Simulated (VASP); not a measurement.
# SbPd (P6_3/mmc) in VASP: further runs, part 2 of 2

VASP 6.6.1.

**3. Single point, r2SCAN (18.76 Å³/atom)**

This run uses another cell than the first one, of 18.76 Å³/atom.

Contents of POSCAR:

```
SbPd
1.0
    3.9825889515      0.0000000000      0.0000000000
   -1.9912944758      3.4490232049      0.0000000000
    0.0000000000      0.0000000000      5.4630851118
Sb Pd
2 2
Direct
    0.3333333333      0.6666666667      0.2500000000
    0.6666666667      0.3333333333      0.7500000000
    0.0000000000      0.0000000000      0.0000000000
    0.0000000000      0.0000000000      0.5000000000
```

Contents of INCAR.step1:

```
PREC     = Accurate       # precision mode
ENCUT    = 520            # plane-wave cutoff, eV
ISMEAR   = 0              # smearing method
SIGMA    = 0.1            # smearing width, eV
LREAL    = F              # projectors in reciprocal space
LASPH    = T              # aspherical terms in the spheres
NELM     = 60             # most SCF steps
NBANDS   = 23             # bands
GGA      = PE             # functional
ALGO     = Normal         # electronic algorithm
EDIFF    = 1E-4           # SCF threshold, eV
LWAVE    = T              # write WAVECAR
LCHARG   = F              # write CHGCAR
```

Contents of INCAR.step2:

```
PREC     = Accurate       # precision mode
ENCUT    = 520            # plane-wave cutoff, eV
EDIFF    = 1E-7           # SCF threshold, eV
ISMEAR   = 0              # smearing method
SIGMA    = 0.1            # smearing width, eV
LREAL    = F              # projectors in reciprocal space
LASPH    = T              # aspherical terms in the spheres
NELM     = 60             # most SCF steps
ALGO     = Normal         # electronic algorithm
ISIF     = 2              # what is computed and relaxed
LWAVE    = F              # write WAVECAR
LCHARG   = T              # write CHGCAR
METAGGA  = R2SCAN         # meta-GGA
LMIXTAU  = T            
LELF     = T              # ELF
LVHAR    = T            
NBANDS   = 23             # bands
ISTART   = 1
```

Contents of KPOINTS:

```
Automatic mesh
0
Gamma
  12 12 8
```

Potentials or basis: VASP PAW PBE potentials, release 64 (Sb, Pd).

Command:

```sh
$ cat potpaw_PBE.64/Sb/POTCAR potpaw_PBE.64/Pd/POTCAR > POTCAR
$ cp INCAR.step1 INCAR
$ mpirun -np 1 vasp_std > vasp.out
$ cp INCAR.step2 INCAR
$ mpirun -np 1 vasp_std > vasp.out
```

OUTCAR:

```text
PREC = Accurate
   ENCUT = 520
   EDIFF = 1E-7
   ISMEAR = 0
   LREAL = F
   LASPH = T
   NELM = 60
   ISIF = 2
   METAGGA = R2SCAN
   ISTART = 1

 ion  position               nearest neighbor table
   1  0.333  0.667  0.250-   3 2.67   4 2.67   3 2.67   4 2.67   3 2.67   4 2.67   2 3.57   2 3.57
                             2 3.57   2 3.57   2 3.57   2 3.57
   2  0.667  0.333  0.750-   3 2.67   4 2.67   3 2.67   4 2.67   3 2.67   4 2.67   1 3.57   1 3.57
                             1 3.57   1 3.57   1 3.57   1 3.57
   3  0.000  0.000  0.000-   1 2.67   2 2.67   2 2.67   1 2.67   2 2.67   1 2.67   4 2.73   4 2.73

   4  0.000  0.000  0.500-   1 2.67   2 2.67   2 2.67   1 2.67   2 2.67   1 2.67   3 2.73   3 2.73

  LATTYP: Found a hexagonal cell.
 ALAT       =     3.9825889515
 C/A-ratio  =     1.3717421452

  Lattice vectors:

 A1 = (   3.9825889515,   0.0000000000,   0.0000000000)
 A2 = (  -1.9912944758,   3.4490232049,   0.0000000000)
 A3 = (   0.0000000000,   0.0000000000,   5.4630851118)

Analysis of symmetry for initial positions (statically):
=====================================================================
 Subroutine PRICEL returns:
 Original cell was already a primitive cell.

 Routine SETGRP: Setting up the symmetry group for a
 hexagonal supercell.

 Subroutine GETGRP returns: Found 24 space group operations
 (whereof 12 operations were pure point group operations)
 out of a pool of 24 trial point group operations.

The static configuration has the point symmetry D_3d.
 The point group associated with its full space group is D_6h.

Analysis of symmetry for dynamics (positions and initial velocities):
=====================================================================
 Subroutine PRICEL returns:
 Original cell was already a primitive cell.

 Routine SETGRP: Setting up the symmetry group for a
 hexagonal supercell.

 Subroutine GETGRP returns: Found 24 space group operations
 (whereof 12 operations were pure point group operations)
 out of a pool of 24 trial point group operations.

The dynamic configuration has the point symmetry D_3d.
 The point group associated with its full space group is D_6h.

 Subroutine INISYM returns: Found 24 space group operations
 (whereof 12 operations are pure point group operations),
 and found     1 'primitive' translations

----------------------------------------------------------------------------------------

                                     Primitive cell

  volume of cell :      75.0412

  direct lattice vectors                    reciprocal lattice vectors
     3.982588951  0.000000000  0.000000000     0.251092948  0.144968581  0.000000000
    -1.991294476  3.449023205  0.000000000     0.000000000  0.289937162  0.000000000
     0.000000000  0.000000000  5.463085112     0.000000000  0.000000000  0.183046755

  length of vectors
     3.982588951  3.982588952  5.463085112     0.289937162  0.289937162  0.183046755

  position of ions in fractional coordinates (direct lattice)
     0.333333333  0.666666667  0.250000000
     0.666666667  0.333333333  0.750000000
     0.000000000  0.000000000  0.000000000
     0.000000000  0.000000000  0.500000000

  ion indices of the primitive-cell ions
   primitive index   ion index
                 1           1
                 2           2
                 3           3
                 4           4

[... 28 lines left out ...]
  0.000000  0.000000  0.000000      1.000000
  0.083333  0.000000  0.000000      6.000000
  0.166667  0.000000  0.000000      6.000000
  0.250000  0.000000  0.000000      6.000000
  0.333333  0.000000  0.000000      6.000000
  0.416667 -0.000000  0.000000      6.000000
[... 16 lines left out ...]
  0.250000  0.000000  0.125000     12.000000
  0.333333  0.000000  0.125000     12.000000
 [... further k-points ...]
   k-points           NKPTS =     95   k-points in BZ     NKDIM =     95   number of bands    NBANDS=     23
   number of dos      NEDOS =    301   number of ions     NIONS =      4
   total plane-waves  NPLWV =  37800
   dimension x,y,z NGX =    30 NGY =   30 NGZ =   42
   dimension x,y,z NGXF=    60 NGYF=   60 NGZF=   84
   ions per type =               2   2
   NGX,Y,Z   is equivalent  to a cutoff of  12.52, 12.52, 12.78 a.u.
   NGXF,Y,Z  is equivalent  to a cutoff of  25.05, 25.05, 25.56 a.u.
 SYSTEM =  unknown system
   PREC   = accura    normal or accurate (medium, high low for compatibility)
   ISTART =      1    job   : 0-new  1-cont  2-samecut
   ICHARG =      0    charge: 1-file 2-atom 10-const
   ISPIN  =      1    spin polarized calculation?
   LNONCOLLINEAR =      F non collinear calculations
   LSORBIT =      F    spin-orbit coupling
   LASPH  =      T    aspherical Exc in radial PAW
   ENCUT  =  520.0 eV  38.22 Ry    6.18 a.u.   7.40  7.40 10.16*2*pi/ulx,y,z
   NELM   =     60;   NELMIN=  2; NELMDL=  0     # of ELM steps
   EDIFF  = 0.1E-06   stopping-criterion for ELM
   LREAL  =      F    real-space projection
   EDIFFG = 0.1E-05   stopping-criterion for IOM
   NSW    =      0    number of steps for IOM
   IBRION =     -1    ionic relax: 0-MD 1-quasi-New 2-CG
   NFREE  =      0    steps in history (QN), initial steepest desc. (CG)
   ISIF   =      2    stress and relaxation
   ISYM   =      2    0-nonsym 1-usesym 2-fastsym
   POTIM  = 0.5000    time-step for ionic-motion
   TEBEG  =    0.0;   TEEND  =   0.0 temperature during run
   PSTRESS=    0.0 pullay stress
   NELECT =      30.0000    total number of electrons
   NUPDOWN=      -1.0000    fix difference up-down
   EMIN   =  10.00;   EMAX   =-10.00  energy-range for DOS
   EFERMI =   0.00;   METHOD = LEGACY
   ISMEAR =     0;   SIGMA  =   0.10  broadening in eV -4-tet -1-fermi 0-gaus
   EFERMI_NEDOS =   21; number of points for ismear=-14 and -15
   IALGO  =     38    algorithm
   IMIX   =      4    mixing-type and parameters
     AMIX     =   0.40;   BMIX     =  1.00
     AMIX_MAG =   1.60;   BMIX_MAG =  1.00
  volume/ion in A,a.u.               =      18.76       126.60
  Fermi-wavevector in a.u.,A,eV,Ry     =   1.206004  2.279017 19.788932  1.454446
  Thomas-Fermi vector in A             =   2.341684
   LORBIT       =      0    0 simple, 1 ext, 2 COOP (PROOUT), +10 PAW based schemes
   METAGGA = R2SCAN    functional components
   LHFCALC =     F    Hartree Fock is set to
   AEXX    =    0.0000 exact exchange contribution
   IVDW    =     0    specifies the selected vdW correction
   LEPSILON=     F    determine dielectric tensor
   LRPA    =     F    only Hartree local field effects (RPA)
 non-spin polarized calculation
 Gauss-broadening in eV      SIGMA  =   0.10
  energy-cutoff  :      520.00
  volume of cell :       75.04
 maximum number of plane-waves:      2055
 NGX is ok and might be reduce to    30
   NGX = 15   NGY = 15   NGZ = 21

 number of electron      30.0000004 magnetization

 Free energy of the ion-electron system (eV)
  ---------------------------------------------------
  ext. energy  EPLUGINS =         0.00000000
  ---------------------------------------------------
  free energy    TOTEN  =       -98.77018417 eV

  energy without entropy =      -98.76449728  energy(sigma->0) =      -98.76734073

 E-fermi :  10.7707     XC(G=0): -12.4742

 val. band max:       10.7601670222   @ k =   0.1667   0.0833   0.2500
 cond. band min:      10.8170898828   @ k =   0.4167   0.0833   0.1250
 fundamental gap:      0.0569228606
 Fermi energy:        10.7706560106

 k-point     1 :       0.0000    0.0000    0.0000
  band No.  band energies     occupation
      1      -2.5856      2.00000
      2       1.4303      2.00000
      3       3.6211      2.00000
      4       4.6078      2.00000
      5       4.6078      2.00000
      6       5.1420      2.00000
[... 613 lines left out ...]
     22      18.3659      0.00000
     23      20.0383      0.00000

 [... further k-points ...]

------------------------ aborting loop because EDIFF is reached ----------------------------------------

  FORCE on cell =-STRESS in cart. coord.  units (eV):
  Direction    XX          YY          ZZ          XY          YZ          ZX
  --------------------------------------------------------------------------------------
  -------------------------------------------------------------------------------------
  Total        6.4989299      6.4989299      6.5290525     -0.0000000      0.0000000     -0.0000000
  in kB      138.7563511    138.7563511    139.3994866     -0.0000000      0.0000000     -0.0000000
  external PRESSURE =     138.9707296 kB  Pullay stress =       0.0000000 kB

 VOLUME and BASIS-vectors are now :
 -----------------------------------------------------------------------------
  energy-cutoff  :      520.00
  volume of cell :       75.04
      direct lattice vectors                 reciprocal lattice vectors
     3.982588951  0.000000000  0.000000000     0.251092948  0.144968581  0.000000000
    -1.991294476  3.449023205  0.000000000     0.000000000  0.289937162  0.000000000
     0.000000000  0.000000000  5.463085112     0.000000000  0.000000000  0.183046755

 POSITION                                       TOTAL-FORCE (eV/Angst)
 -----------------------------------------------------------------------------------
     -0.00000      2.29935      1.36577         0.000000     -0.000000      0.000000
      1.99129      1.14967      4.09731        -0.000000      0.000000      0.000000
      0.00000      0.00000      0.00000        -0.000000     -0.000000      0.000000
      0.00000      0.00000      2.73154         0.000000     -0.000000      0.000000
 -----------------------------------------------------------------------------------
    total drift:                                0.000000     -0.000000      0.000000

  FREE ENERGIE OF THE ION-ELECTRON SYSTEM (eV)
  ---------------------------------------------------
  free  energy   TOTEN  =       -98.7701841711 eV

  energy  without entropy=      -98.7644972811  energy(sigma->0) =      -98.76734073
```

It took 4.7 min on 1 thread of Intel Xeon 6975P-C (Granite Rapids), shared host; peak memory 0.3 GiB.

Results:

* Free energy: -98.7702 eV
* Pressure: 13.9 GPa
* Band gap on the k mesh: zero (bands 15 and 16 overlap by 4.70 eV)

Levels at points of the mesh, in eV from the Fermi level:
```csv
k point,band 12,band 13,band 14,band 15,band 16,band 17,band 18,band 19
"(0.00, 0.00, 0.00)",-2.85,-0.25,0.51,0.51,2.91,3.42,3.49,3.49
"(0.50, 0.00, 0.00)",-3.02,-2.83,-2.80,-2.79,-0.55,1.66,4.48,4.71
"(0.00, 0.00, 0.50)",-3.99,-0.45,-0.45,2.51,2.51,2.51,2.51,5.77
"(0.50, 0.00, 0.50)",-3.65,-3.26,-3.26,0.35,0.35,2.19,2.19,4.93
```

Caveat: the cell stands under pressure; the PAW data sets were made with another functional, which shifts forces and pressure a little; spin-orbit coupling is left out, which moves the levels of the heavy elements.

The gap in the log of VASP goes by the Fermi energy; the results here count the filled bands.